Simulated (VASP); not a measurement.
# BaTiO3: O into a neighbouring O vacancy

How hard is this move in BaTiO3: O into a neighbouring O vacancy? Both ends are relaxed first, then a band of images between them. The start is a cell from a database of measured crystal structures.

Calculated with VASP 6.6.1; PBEsol, no spin polarisation; plane waves and PAW (Ba_sv, Ti, O).

This is a report of a sequence of runs, with most program output left out.

## (1) The host crystal

It takes space group Pm-3m (No. 221, cubic). The conventional cell has a = 4.006 Å, b = 4.006 Å, c = 4.006 Å, α = 90.00°, β = 90.00°, γ = 90.00°. Ba has 12 O at 2.83 Å nearest. Ti has 6 O at 2.00 Å nearest. O has 2 Ti at 2.00 Å and 4 Ba at 2.83 Å nearest. Farther neighbours and most contacts between anions are not listed.

Structure file:

```cif
data_structure
_symmetry_space_group_name_H-M 'P 1'
_symmetry_Int_Tables_number 1
_cell_length_a 4.0060
_cell_length_b 4.0060
_cell_length_c 4.0060
_cell_angle_alpha 90.000
_cell_angle_beta 90.000
_cell_angle_gamma 90.000
_cell_volume 64.29
loop_
_atom_site_label
_atom_site_type_symbol
_atom_site_fract_x
_atom_site_fract_y
_atom_site_fract_z
_atom_site_occupancy
Ba1 Ba 0.50000 0.50000 0.50000 1
Ti2 Ti 0.00000 0.00000 0.00000 1
O3 O 0.00000 0.00000 0.50000 1
O4 O 0.00000 0.50000 0.00000 1
O5 O 0.50000 0.00000 0.00000 1
```

## (2) Relax the host

First cell and atoms are relaxed at a raised cutoff, so that later runs start from this functional's own cell.

The input, INCAR:

```
SYSTEM = BaTiO3
PREC = Accurate
ENCUT = 520
EDIFF = 1E-06
NELM = 120
ISMEAR = 0
SIGMA = 0.1
LREAL = .FALSE.
ALGO = Normal
GGA = PS
NBANDS = 22
LASPH = .TRUE.
LORBIT = 11
LWAVE = .FALSE.
LCHARG = .FALSE.
KPAR = 6
IBRION = 2
NSW = 40
ISIF = 3
EDIFFG = -0.02
POTIM = 0.4
```

The input, POSCAR:

```
BaTiO3
1.0
    4.0060000000      0.0000000000      0.0000000000
    0.0000000000      4.0060000000      0.0000000000
    0.0000000000      0.0000000000      4.0060000000
Ba Ti O
1 1 3
Direct
    0.5000000000      0.5000000000      0.5000000000
    0.0000000000      0.0000000000      0.0000000000
    0.0000000000      0.0000000000      0.5000000000
    0.0000000000      0.5000000000      0.0000000000
    0.5000000000      0.0000000000      0.0000000000
```

The input, KPOINTS:

```
Automatic mesh
0
Gamma
5 5 5
0 0 0
```

The projector-augmented-wave data sets are Ba_sv, Ti and O (PBE family, release 64).

On the command line:

```bash
$ mpirun -np 6 vasp_std
```

Elapsed: 7 s, on 6 MPI ranks of Intel Xeon 6975P-C (Granite Rapids), shared host; peak memory 1.1 GiB; 39 s of CPU time.

This run has no spin polarisation, although Ti can carry a moment. The gap is read on the k-mesh alone, so it is an upper bound where the band edges lie off the mesh. Harder data sets than Ba_sv exist (the GW ones), and pressures, volumes and forces can shift noticeably with them. The PAW data sets were made with PBE, which is usual practice but a small mismatch for other functionals. The data set Ti keeps the semicore shell frozen, which is cheaper and a little less accurate. The run keeps the 48 symmetry operations of its start, so it cannot find a distortion of lower symmetry.

Step by step:

| step | energy less that of the first step (eV) | largest force (eV/Å) | pressure (GPa) | volume (Å³) |
| --- | --- | --- | --- | --- |
| 1 | 0.0000 | 0.0000 | -2.04 | 64.29 |
| 2 | -0.0024 | 0.0000 | 1.48 | 63.08 |
| 3 | -0.0046 | 0.0000 | 0.01 | 63.57 |

| conventional cell, symmetrised | before | after | change |
| --- | --- | --- | --- |
| a (Å) | 4.006 | 3.991 | -0.4 % |
| b (Å) | 4.006 | 3.991 | -0.4 % |
| c (Å) | 4.006 | 3.991 | -0.4 % |
| volume (Å³/atom) | 12.86 | 12.71 | -1.1 % |

Final coordinates:

```xyz
5
Lattice="3.9911 0.0000 0.0000 0.0000 3.9911 0.0000 0.0000 0.0000 3.9911" Properties=species:S:1:pos:R:3 pbc="T T T"
Ba    1.9955    1.9955    1.9955
Ti    0.0000    0.0000    0.0000
O     0.0000    0.0000    1.9955
O     0.0000    1.9955    0.0000
O     1.9955    0.0000    0.0000
```

A gap read on the k-mesh alone can miss the band edges.

Numbers from this step:

```
electronic cycles              : 31
electrons                      : 32
free energy (TOTEN)            : -41.62 eV
Fermi energy                   : 2.679 eV
metallic                       : no
gap on the k-mesh              : 1.688 eV
least direct gap on the k-mesh : 1.688 eV
```

The run ended after 3 ionic steps, 0.005 eV below its first step, once forces and stress met EDIFFG = -0.02.

## (3) Relax the start

System of this step: Ba8Ti8O23. The cell holds 39 atoms: 8 Ba, 8 Ti and 23 O. Its edges and angles: a = 7.982 Å, b = 7.982 Å, c = 7.982 Å, α = 90.0°, β = 90.0°, γ = 90.0°. It derives from BaTiO3. Nearest the centre at fractional (0.000, 0.125, 0.125): O24 at 1.43 Å, Ti9 at 1.44 Å, O32 at 2.45 Å, Ba5 at 2.45 Å, O36 at 2.46 Å, Ba1 at 2.46 Å, Ti11 at 3.14 Å, O17 at 3.14 Å. The cell carries charge +2.

A path needs two true minima; the start is relaxed with symmetry off.

This cell carries charge +2, set by NELECT and balanced by a uniform background.

The input, INCAR:

```
SYSTEM = Ba8Ti8O23
PREC = Normal
ENCUT = 400
EDIFF = 1E-05
NELM = 120
ISMEAR = 0
SIGMA = 0.05
LREAL = Auto
ALGO = Fast
GGA = PS
NELECT = 248
NBANDS = 156
LASPH = .TRUE.
LORBIT = 11
LWAVE = .FALSE.
LCHARG = .FALSE.
KPAR = 6
IBRION = 2
NSW = 60
ISIF = 2
EDIFFG = -0.05
POTIM = 0.4
MAXMIX = 40
ISYM = 0
```

The input, POSCAR:

```
Ba8Ti8O23
1.0
    7.9821065776      0.0000000000      0.0000000000
    0.0000000000      7.9821065776      0.0000000000
    0.0000000000      0.0000000000      7.9821065776
Ba Ti O
8 8 23
Direct
    0.2508658972      0.2520586499      0.2508279445
    0.2467348037      0.2522684635      0.7511184380
    0.2486546077      0.7514560520      0.2509134741
    0.2507369796      0.7500712149      0.7513698464
    0.7481547375      0.2495918121      0.2487919998
    0.7515004716      0.2500995279      0.7492672191
    0.7480408468      0.7493555780      0.2500204011
    0.7493094482      0.7532424118      0.7525224527
   -0.0067931002     -0.0047331196     -0.0004379097
   -0.0010578421      0.0005353048      0.5005445227
    0.0053064657      0.4972137161     -0.0009461287
    0.0051183772      0.5016203818      0.5016613744
    0.4987121035     -0.0041294241      0.0004196004
    0.5002731462     -0.0030752585      0.4982881044
    0.4998194871      0.4976328263     -0.0002462256
    0.5002392427      0.5000891650      0.4987314335
    0.0014876977      0.0022329117      0.7508039189
   -0.0020501611      0.5018332311      0.2487435898
    0.0022028286      0.4973145249      0.7522912929
    0.4999497289     -0.0031288705      0.2492134922
    0.5001355589      0.0006835071      0.7475390253
    0.4972253614      0.5005000798      0.2488305102
    0.5005900839      0.5019030553      0.7458687914
    0.0006373959      0.2530684806     -0.0007454845
   -0.0020315804      0.2518848253      0.5006350367
    0.0022447284      0.7491350261     -0.0037128501
   -0.0002756434      0.7488829311      0.5019426546
    0.5004851673      0.2459137373     -0.0029946057
    0.5022144255      0.2517032221      0.4983958035
    0.4999973721      0.7511164310      0.0011736359
    0.5021955162      0.7506426515      0.4997623977
    0.2493514292      0.0026452736     -0.0056397500
    0.2496525846      0.0000826852      0.4964286396
    0.2508338992      0.4983681475      0.0021609453
    0.2496853159      0.5016766332      0.5030539397
    0.7509594700     -0.0021942106     -0.0037942832
    0.7543932867     -0.0002788542      0.4982747288
    0.7503614512      0.4995203990      0.0021351313
    0.7500850106      0.5000344510      0.4982095460
```

The input, KPOINTS:

```
Automatic mesh
0
Gamma
2 2 2
0 0 0
```

On the command line:

```bash
$ mpirun -np 6 vasp_std
```

Run time: 16 min. Hardware: 6 MPI ranks; peak memory 3 GiB; 1.6 h of CPU time.

Relaxation path (22 of 47):

| step | energy less that of the first step (eV) | largest force (eV/Å) |
| --- | --- | --- |
| 1 | 0.0000 | 5.0168 |
| 3 | -1.6983 | 0.6064 |
| 5 | -1.8412 | 0.4768 |
| 8 | -1.9217 | 0.6332 |
| 10 | -1.9410 | 0.1693 |
| 12 | -1.9588 | 0.1263 |
| 14 | -1.9677 | 0.1289 |
| 16 | -1.9762 | 0.1227 |
| 19 | -1.9817 | 0.2004 |
| 21 | -1.9869 | 0.1221 |
| 23 | -1.9901 | 0.0893 |
| 25 | -1.9934 | 0.0928 |
| 27 | -1.9949 | 0.1719 |
| 29 | -1.9980 | 0.0851 |
| 32 | -2.0002 | 0.0805 |
| 34 | -2.0017 | 0.1171 |
| 36 | -2.0039 | 0.0784 |
| 38 | -2.0063 | 0.1684 |
| 40 | -2.0086 | 0.1003 |
| 43 | -2.0100 | 0.0795 |
| 45 | -2.0120 | 0.0635 |
| 47 | -2.0137 | 0.0383 |

The atoms that moved most (Å):

| atom | dx | dy | dz | length |
| --- | --- | --- | --- | --- |
| Ti9 | 0.086 | 0.001 | -0.157 | 0.179 |
| O27 | -0.022 | 0.095 | -0.127 | 0.160 |
| Ti10 | 0.044 | -0.038 | 0.148 | 0.158 |
| O26 | -0.037 | 0.094 | 0.121 | 0.158 |
| O32 | -0.076 | 0.006 | 0.132 | 0.153 |
| O36 | 0.028 | 0.043 | 0.112 | 0.123 |
| O33 | -0.084 | 0.022 | -0.080 | 0.118 |
| O25 | -0.007 | -0.046 | -0.108 | 0.117 |

The relaxed structure:

```xyz
39
Lattice="7.9821 0.0000 0.0000 0.0000 7.9821 0.0000 0.0000 0.0000 7.9821" Properties=species:S:1:pos:R:3 pbc="T T T"
Ba    2.0652    2.0303    2.0055
Ba    2.0537    2.0139    5.9952
Ba    2.0518    5.9294    2.0016
Ba    2.0487    5.9318    5.9934
Ba    5.9427    2.0369    2.0049
Ba    5.9660    2.0166    5.9973
Ba    5.9513    5.9171    2.0008
Ba    5.9695    5.9262    5.9964
Ti    0.0314   -0.0372   -0.1602
Ti    0.0354   -0.0333    4.1429
Ti    0.0475    3.9237    0.0783
Ti    0.0508    3.9299    4.0282
Ti    4.0451   -0.0498    0.0769
Ti    4.0566   -0.0514    4.0291
Ti    4.0429    3.9341    0.0231
Ti    4.0448    3.9376    4.0329
O     0.0024   -0.0027    5.9814
O    -0.0184    4.0006    1.9612
O    -0.0208    3.9959    5.9361
O     3.9828    0.0211    1.9631
O     3.9879    0.0242    5.9384
O     3.9754    4.0083    1.9590
O     3.9742    4.0103    5.9586
O    -0.0185    1.9657    0.0844
O    -0.0228    1.9643    3.8885
O    -0.0195    6.0739    0.0918
O    -0.0243    6.0723    3.8798
O     3.9787    2.0235   -0.0335
O     3.9757    2.0266    3.9785
O     3.9791    6.0346   -0.0335
O     3.9762    6.0290    3.9783
O     1.9139    0.0268    0.0869
O     1.9089    0.0227    3.8825
O     1.9518    4.0052   -0.0334
O     1.9535    4.0072    3.9755
O     6.0221    0.0253    0.0821
O     6.0161    0.0211    3.8912
O     5.9625    4.0054   -0.0339
O     5.9566    4.0073    3.9762
```

Numbers from this step:

* electronic cycles: 372
* electrons: 248
* free energy (TOTEN): -331.5793 eV
* Fermi energy: 2.475 eV
* gap on the k-mesh: 1.835 eV
* least direct gap on the k-mesh: 1.835 eV

The run ended after 47 ionic steps, 2.014 eV below its first step, once the forces on the free atoms met EDIFFG = -0.05.

## (4) Relax the end

The end state is relaxed in the same way, so that both ends share their errors.

This cell carries charge +2, set by NELECT and balanced by a uniform background.

INCAR is that of step 3.

The input, POSCAR:

```
Ba8Ti8O23
1.0
    7.9821065776      0.0000000000      0.0000000000
    0.0000000000      7.9821065776      0.0000000000
    0.0000000000      0.0000000000      7.9821065776
Ba Ti O
8 8 23
Direct
    0.2511765518      0.2474095392      0.2516684554
    0.2538183843      0.2461797402      0.7438206056
    0.2515456540      0.7563840235      0.2474920785
    0.2468662514      0.7514757231      0.7478934844
    0.7487321004      0.2491277554      0.2513329867
    0.7489844727      0.2506962644      0.7495576775
    0.7478835885      0.7491986420      0.2476186746
    0.7500163240      0.7471840360      0.7472616392
    0.0036505697     -0.0001332586     -0.0001350571
    0.0012817078     -0.0010545011      0.4994273808
    0.0010652545      0.5007076223     -0.0029047388
    0.0020880267      0.4985206037      0.4973538841
    0.4977437659     -0.0009785521      0.0040773704
    0.4970545723      0.0004010868      0.4946434582
    0.4999960739      0.5022539574     -0.0005929846
    0.4984230856      0.5005800751      0.5017543032
    0.0016628632      0.0049422388      0.7505240909
   -0.0014843453      0.4996843460      0.2498183473
    0.0002724528      0.4999247622      0.7504358898
    0.4958135110      0.0020787218      0.2485599309
    0.4970605286      0.0015979520      0.7533006976
    0.5012353334      0.5004038015      0.2476642249
    0.5071950113      0.5022055797      0.7471453785
   -0.0019534641      0.0002179356      0.2461044591
    0.0004225211      0.2488497484      0.5030725488
    0.0024107788      0.7432065917      0.0001044902
   -0.0040527334      0.7527803137      0.5004212068
    0.5013740870      0.2473312190      0.0045813225
    0.5050615044      0.2473321052      0.5009341271
    0.4983129706      0.7499409431     -0.0031711854
    0.5046783277      0.7475716197      0.4992581311
    0.2512565178     -0.0016225308     -0.0005996222
    0.2485877416     -0.0003343998      0.4970670834
    0.2489025752      0.4994816082     -0.0008361853
    0.2501420426      0.4992656018      0.5018872497
    0.7491901989     -0.0003423898     -0.0016656789
    0.7486807622     -0.0031683185      0.5012998697
    0.7471373020      0.4981311791      0.0009001249
    0.7510086895      0.4989974708      0.4949405190
```

KPOINTS is that of step 3.

On the command line:

```bash
$ mpirun -np 6 vasp_std
```

It took 12 min on 6 MPI ranks; peak memory 2.9 GiB.

The steps of the relaxation (22 of 24):

| step | energy less that of the first step (eV) | largest force (eV/Å) |
| --- | --- | --- |
| 1 | 0.0000 | 4.7440 |
| 2 | -1.5656 | 1.3354 |
| 3 | -1.5696 | 1.2568 |
| 4 | -1.6547 | 1.5247 |
| 5 | -1.6589 | 1.0305 |
| 6 | -1.7360 | 0.2848 |
| 8 | -1.7684 | 0.1749 |
| 9 | -1.7690 | 0.2492 |
| 10 | -1.7777 | 0.2169 |
| 11 | -1.7784 | 0.3331 |
| 12 | -1.7852 | 0.1207 |
| 13 | -1.7878 | 0.2575 |
| 14 | -1.7940 | 0.1230 |
| 15 | -1.7976 | 0.2284 |
| 16 | -1.8026 | 0.1789 |
| 17 | -1.8071 | 0.1118 |
| 19 | -1.8122 | 0.2077 |
| 20 | -1.8145 | 0.1134 |
| 21 | -1.8157 | 0.0984 |
| 22 | -1.8172 | 0.0596 |
| 23 | -1.8180 | 0.0851 |
| 24 | -1.8194 | 0.0492 |

The atoms that moved most (Å):

```csv
atom,dx,dy,dz,length
Ti9,-0.007,-0.157,-0.037,0.162
Ti11,0.000,0.149,-0.009,0.150
Ti13,0.065,0.088,-0.085,0.138
O32,-0.091,0.099,0.023,0.137
O38,0.076,-0.090,-0.005,0.118
O19,0.001,-0.090,0.069,0.113
O34,-0.050,-0.100,0.011,0.112
O17,-0.028,0.063,0.077,0.103
```

The relaxed structure:

```xyz
39
Lattice="7.9821 0.0000 0.0000 0.0000 7.9821 0.0000 0.0000 0.0000 7.9821" Properties=species:S:1:pos:R:3 pbc="T T T"
Ba    2.0515    1.9957    2.0350
Ba    2.0426    1.9927    5.9268
Ba    2.0388    5.9861    2.0202
Ba    2.0359    5.9903    5.9350
Ba    5.9302    2.0000    2.0410
Ba    5.9413    2.0012    5.9181
Ba    5.9484    5.9829    2.0240
Ba    5.9518    5.9856    5.9301
Ti    0.0219   -0.1584   -0.0378
Ti    0.0138   -0.0423    3.9270
Ti    0.0089    4.1461   -0.0320
Ti   -0.0370    3.9094    3.9371
Ti    4.0377    0.0801   -0.0521
Ti    4.0059    0.0143    3.9321
Ti    4.0049    4.0301    0.0253
Ti    3.9467    4.0245    4.0190
O    -0.0151    0.1023    6.0674
O     0.0018    3.9032    1.9498
O     0.0035    3.9007    6.0590
O     3.9833   -0.0367    2.0082
O     3.9845   -0.0366    6.0233
O     3.9979    3.9733    1.9729
O     3.9970    3.9744    5.9694
O    -0.0134    0.0957    1.9680
O     0.0066    2.0245    3.9949
O    -0.0001    5.9843   -0.0058
O     0.0063    6.0317    3.9902
O     3.9852    1.9592   -0.0048
O     3.9964    1.9741    3.9870
O     3.9891    5.9303   -0.0035
O     3.9976    5.9688    3.9867
O     1.9143    0.0863    0.0179
O     1.9835   -0.0022    4.0028
O     1.9367    3.8869    0.0044
O     2.0095    4.0109    3.9832
O     6.0233    0.0823    0.0182
O     5.9814   -0.0025    4.0020
O     6.0396    3.8861    0.0018
O     6.0230    4.0102    3.9843
```

This step gave:

```
electronic cycles              : 242
free energy (TOTEN)            : -331.5264 eV
Fermi energy                   : 2.550 eV
gap on the k-mesh              : 1.677 eV
least direct gap on the k-mesh : 1.677 eV
```

The run ended after 24 ionic steps, 1.819 eV below its first step, once the forces on the free atoms met EDIFFG = -0.05.

(Continued in part 2 of 2.)

[Lines on the potential files, build, host, timing and source positions are cut from VASP's logs without a mark.]

[Logs are printed without paths, hosts, clocks, repeated set-up lines and the standing remarks that a program may print on its own settings, such as how far it seeks lower states.]

[Hosts, paths, dates, database ids (printed as entryN), source tags and the programs' standing remarks are cut or masked in the printed files.]

[Runs that stopped without an error message from VASP are left out.]
